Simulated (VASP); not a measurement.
# TlBi2 (P6/mmm) in VASP: single point with r2SCAN

Aim: the single point of TlBi2 with r2SCAN.

Everything below comes from runs of VASP 6.6.1. Logs are shortened: lines on timing, memory, paths and dates and some standing lists are left out, and cuts for length are marked.

**1. The cell of the first run**

Symmetry: P6/mmm, No. 191, hexagonal system. Conventional cell: a = 5.739 Å, b = 5.739 Å, c = 3.371 Å, α = 90.00°, β = 90.00°, γ = 120.00°. Within 4.4 Å of Tl (site symmetry 6/mmm) lie 2 Tl at 3.37 Å and 12 Bi at 3.72 Å. Bi (site symmetry -6m2) has 5 Bi at 3.31 to 3.37 Å and 6 Tl at 3.72 Å within 4.4 Å.

**2. Single point, r2SCAN**

POSCAR reads:

```
TlBi2
1.0
    5.7386403865      0.0000000000      0.0000000000
   -2.8693201932      4.9698083579      0.0000000000
    0.0000000000      0.0000000000      3.3706520590
Tl Bi
1 2
Direct
    0.0000000000      0.0000000000      0.0000000000
    0.6666666667      0.3333333333      0.5000000000
    0.3333333333      0.6666666667      0.5000000000
```

INCAR.step1 reads:

```
SYSTEM = TlBi2
ALGO = Normal
EDIFF = 1E-4
ENCUT = 520
GGA = PE
ISMEAR = 0
LASPH = .TRUE.
LCHARG = .FALSE.
LREAL = .FALSE.
LWAVE = .TRUE.
NBANDS = 28
NELM = 100
PREC = Accurate
SIGMA = 0.1
```

INCAR.step2 reads:

```
SYSTEM = TlBi2
ALGO = Normal
EDIFF = 1E-7
ENCUT = 520
ISIF = 2
ISMEAR = 0
ISTART = 1
LASPH = .TRUE.
LCHARG = .FALSE.
LMIXTAU = .TRUE.
LREAL = .FALSE.
LWAVE = .FALSE.
METAGGA = R2SCAN
NBANDS = 28
NELM = 100
PREC = Accurate
SIGMA = 0.1
```

KPOINTS reads:

```
k-points
0
G
  9 9 14
  0 0 0
```

Potentials or basis: VASP PAW PBE potentials, release 64 (Tl_d, Bi_d).

On the command line:

```bash
cat potpaw_PBE.64/Tl_d/POTCAR potpaw_PBE.64/Bi_d/POTCAR > POTCAR
cp INCAR.step1 INCAR
mpirun -np 1 vasp_std > vasp.out
cp INCAR.step2 INCAR
mpirun -np 1 vasp_std > vasp.out
```

OUTCAR:

```text
SYSTEM = TlBi2
   EDIFF = 1E-7
   ENCUT = 520
   ISIF = 2
   ISMEAR = 0
   ISTART = 1
   LASPH = .TRUE.
   LREAL = .FALSE.
   METAGGA = R2SCAN
   NELM = 100
   PREC = Accurate

 ion  position               nearest neighbor table
   1  0.000  0.000  0.000-   2 3.72   3 3.72   2 3.72   3 3.72   3 3.72   3 3.72   2 3.72   2 3.72
                             2 3.72   2 3.72   3 3.72   3 3.72
   2  0.667  0.333  0.500-   3 3.31   3 3.31   3 3.31   1 3.72   1 3.72   1 3.72   1 3.72   1 3.72
                             1 3.72
   3  0.333  0.667  0.500-   2 3.31   2 3.31   2 3.31   1 3.72   1 3.72   1 3.72   1 3.72   1 3.72
                             1 3.72

  LATTYP: Found a hexagonal cell.
 ALAT       =     5.7386403865
 C/A-ratio  =     0.5873607391

  Lattice vectors:

 A1 = (   5.7386403865,   0.0000000000,   0.0000000000)
 A2 = (  -2.8693201932,   4.9698083579,   0.0000000000)
 A3 = (   0.0000000000,   0.0000000000,   3.3706520590)

Analysis of symmetry for initial positions (statically):
=====================================================================
 Subroutine PRICEL returns:
 Original cell was already a primitive cell.

 Routine SETGRP: Setting up the symmetry group for a
 hexagonal supercell.

 Subroutine GETGRP returns: Found 24 space group operations
 (whereof 24 operations were pure point group operations)
 out of a pool of 24 trial point group operations.

The static configuration has the point symmetry D_6h.

Analysis of symmetry for dynamics (positions and initial velocities):
=====================================================================
 Subroutine PRICEL returns:
 Original cell was already a primitive cell.

 Routine SETGRP: Setting up the symmetry group for a
 hexagonal supercell.

 Subroutine GETGRP returns: Found 24 space group operations
 (whereof 24 operations were pure point group operations)
 out of a pool of 24 trial point group operations.

The dynamic configuration has the point symmetry D_6h.

 Subroutine INISYM returns: Found 24 space group operations
 (whereof 24 operations are pure point group operations),
 and found     1 'primitive' translations

----------------------------------------------------------------------------------------
[... 84 lines left out ...]
   NGXF,Y,Z  is equivalent  to a cutoff of  27.81, 27.81, 27.62 a.u.
 SYSTEM =  TlBi2
   PREC   = accura    normal or accurate (medium, high low for compatibility)
   ISTART =      1    job   : 0-new  1-cont  2-samecut
   ICHARG =      0    charge: 1-file 2-atom 10-const
   ISPIN  =      1    spin polarized calculation?
   LNONCOLLINEAR =      F non collinear calculations
   LSORBIT =      F    spin-orbit coupling
   LASPH  =      T    aspherical Exc in radial PAW
   ENCUT  =  520.0 eV  38.22 Ry    6.18 a.u.  10.67 10.67  6.27*2*pi/ulx,y,z
   NELM   =    100;   NELMIN=  2; NELMDL=  0     # of ELM steps
   EDIFF  = 0.1E-06   stopping-criterion for ELM
   LREAL  =      F    real-space projection
   EDIFFG = 0.1E-05   stopping-criterion for IOM
   NSW    =      0    number of steps for IOM
   IBRION =     -1    ionic relax: 0-MD 1-quasi-New 2-CG
   NFREE  =      0    steps in history (QN), initial steepest desc. (CG)
   ISIF   =      2    stress and relaxation
   ISYM   =      2    0-nonsym 1-usesym 2-fastsym
   POTIM  = 0.5000    time-step for ionic-motion
   TEBEG  =    0.0;   TEEND  =   0.0 temperature during run
   PSTRESS=    0.0 pullay stress
   NELECT =      43.0000    total number of electrons
   NUPDOWN=      -1.0000    fix difference up-down
   EMIN   =  10.00;   EMAX   =-10.00  energy-range for DOS
   EFERMI =   0.00;   METHOD = LEGACY
   ISMEAR =     0;   SIGMA  =   0.10  broadening in eV -4-tet -1-fermi 0-gaus
   EFERMI_NEDOS =   21; number of points for ismear=-14 and -15
   IALGO  =     38    algorithm
   IMIX   =      4    mixing-type and parameters
     AMIX     =   0.40;   BMIX     =  1.00
     AMIX_MAG =   1.60;   BMIX_MAG =  1.00
  volume/ion in A,a.u.               =      32.04       216.24
  Fermi-wavevector in a.u.,A,eV,Ry     =   1.252017  2.365969 21.327756  1.567546
  Thomas-Fermi vector in A             =   2.385937
   LORBIT       =      0    0 simple, 1 ext, 2 COOP (PROOUT), +10 PAW based schemes
   METAGGA = R2SCAN    functional components
   LHFCALC =     F    Hartree Fock is set to
   AEXX    =    0.0000 exact exchange contribution
   IVDW    =     0    specifies the selected vdW correction
   LEPSILON=     F    determine dielectric tensor
   LRPA    =     F    only Hartree local field effects (RPA)
 non-spin polarized calculation
 Gauss-broadening in eV      SIGMA  =   0.10
  energy-cutoff  :      520.00
  volume of cell :       96.13
 maximum number of plane-waves:      2641
 NGX is ok and might be reduce to    48
   NGX = 21   NGY = 21   NGZ = 13

 number of electron      43.0000002 magnetization

 Free energy of the ion-electron system (eV)
  ---------------------------------------------------
  ext. energy  EPLUGINS =         0.00000000
  ---------------------------------------------------
  free energy    TOTEN  =      -170.14656738 eV

  energy without entropy =     -170.14029516  energy(sigma->0) =     -170.14343127

 E-fermi :   6.8272     XC(G=0): -10.6261

 val. band max:        6.7778675620   @ k =   0.2222   0.2222   0.4286
 cond. band min:       6.8347422502   @ k =   0.1111   0.1111   0.2857
 fundamental gap:      0.0568746882
 Fermi energy:         6.8271609475

 k-point     1 :       0.0000    0.0000    0.0000
  band No.  band energies     occupation
      1     -16.8706      2.00000
      2     -16.7683      2.00000
      3     -16.7677      2.00000
      4     -16.7677      2.00000
      5     -16.6899      2.00000
      6     -16.6899      2.00000
[... 733 lines left out ...]
     27      13.1356      0.00000
     28      14.8777      0.00000

 [... further k-points ...]
[... 5 lines left out ...]
  --------------------------------------------------------------------------------------
  -------------------------------------------------------------------------------------
  Total       -0.0619288     -0.0619288     -0.0059365     -0.0000000     -0.0000000     -0.0000000
  in kB       -1.0321456     -1.0321456     -0.0989416     -0.0000000     -0.0000000     -0.0000000
  external PRESSURE =      -0.7210776 kB  Pullay stress =       0.0000000 kB

 VOLUME and BASIS-vectors are now :
 -----------------------------------------------------------------------------
  energy-cutoff  :      520.00
  volume of cell :       96.13
      direct lattice vectors                 reciprocal lattice vectors
     5.738640387  0.000000000  0.000000000     0.174257304  0.100607501  0.000000000
    -2.869320193  4.969808358  0.000000000     0.000000000  0.201215002  0.000000000
     0.000000000  0.000000000  3.370652059     0.000000000  0.000000000  0.296678501

 POSITION                                       TOTAL-FORCE (eV/Angst)
 -----------------------------------------------------------------------------------
      0.00000      0.00000      0.00000         0.000000      0.000000      0.000000
      2.86932      1.65660      1.68533        -0.000000      0.000000     -0.000000
     -0.00000      3.31321      1.68533         0.000000     -0.000000      0.000000
 -----------------------------------------------------------------------------------
    total drift:                               -0.000000      0.000000     -0.000000

  FREE ENERGIE OF THE ION-ELECTRON SYSTEM (eV)
  ---------------------------------------------------
  free  energy   TOTEN  =      -170.1465673751 eV

  energy  without entropy=     -170.1402951613  energy(sigma->0) =     -170.14343127
```

OUTCAR.step1:

```text
SYSTEM = TlBi2
   EDIFF = 1E-4
   ENCUT = 520
   GGA = PE
   ISMEAR = 0
[... 974 lines left out ...]
      0.00000      0.00000      0.00000         0.000000      0.000000      0.000000
      2.86932      1.65660      1.68533        -0.000000      0.000000      0.000000
     -0.00000      3.31321      1.68533        -0.000000     -0.000000      0.000000
 -----------------------------------------------------------------------------------
    total drift:                               -0.000000      0.000000     -0.000000

  FREE ENERGIE OF THE ION-ELECTRON SYSTEM (eV)
  ---------------------------------------------------
  free  energy   TOTEN  =       -10.0723261235 eV

  energy  without entropy=      -10.0661431689  energy(sigma->0) =      -10.06923465
```

Run time: 6.3 min. Hardware: 1 thread of Intel Xeon 6975P-C (Granite Rapids), shared host; peak memory 0.42 GiB.

What came out:

| Quantity | Value |
| --- | --- |
| Free energy | -170.1466 eV |
| Pressure | -0.1 GPa |
| Band gap on the k mesh | zero (an odd number of electrons rules out a gap without spin polarisation) |

Stress tensor (GPa, compression positive):
```
-0.10  0.00  0.00
 0.00 -0.10  0.00
 0.00  0.00 -0.01
```

Levels at points of the mesh, in eV from the Fermi level:
```csv
k point,band 18,band 19,band 20,band 21,band 22,band 23,band 24,band 25,band 26,band 27
"(0.00, 0.00, 0.00)",-6.32,-3.31,-3.31,-1.84,-1.84,2.54,5.73,6.65,6.65,7.20
"(0.00, 0.00, 0.50)",-6.30,-2.28,-2.00,-1.80,-1.80,-0.21,1.58,1.58,2.32,2.32
```

Caveat: the PAW data sets were made with another functional, which shifts forces and pressure a little; spin-orbit coupling is left out, which moves the levels of the heavy elements.

The gap in the log of VASP goes by the Fermi energy; the results here count the filled bands.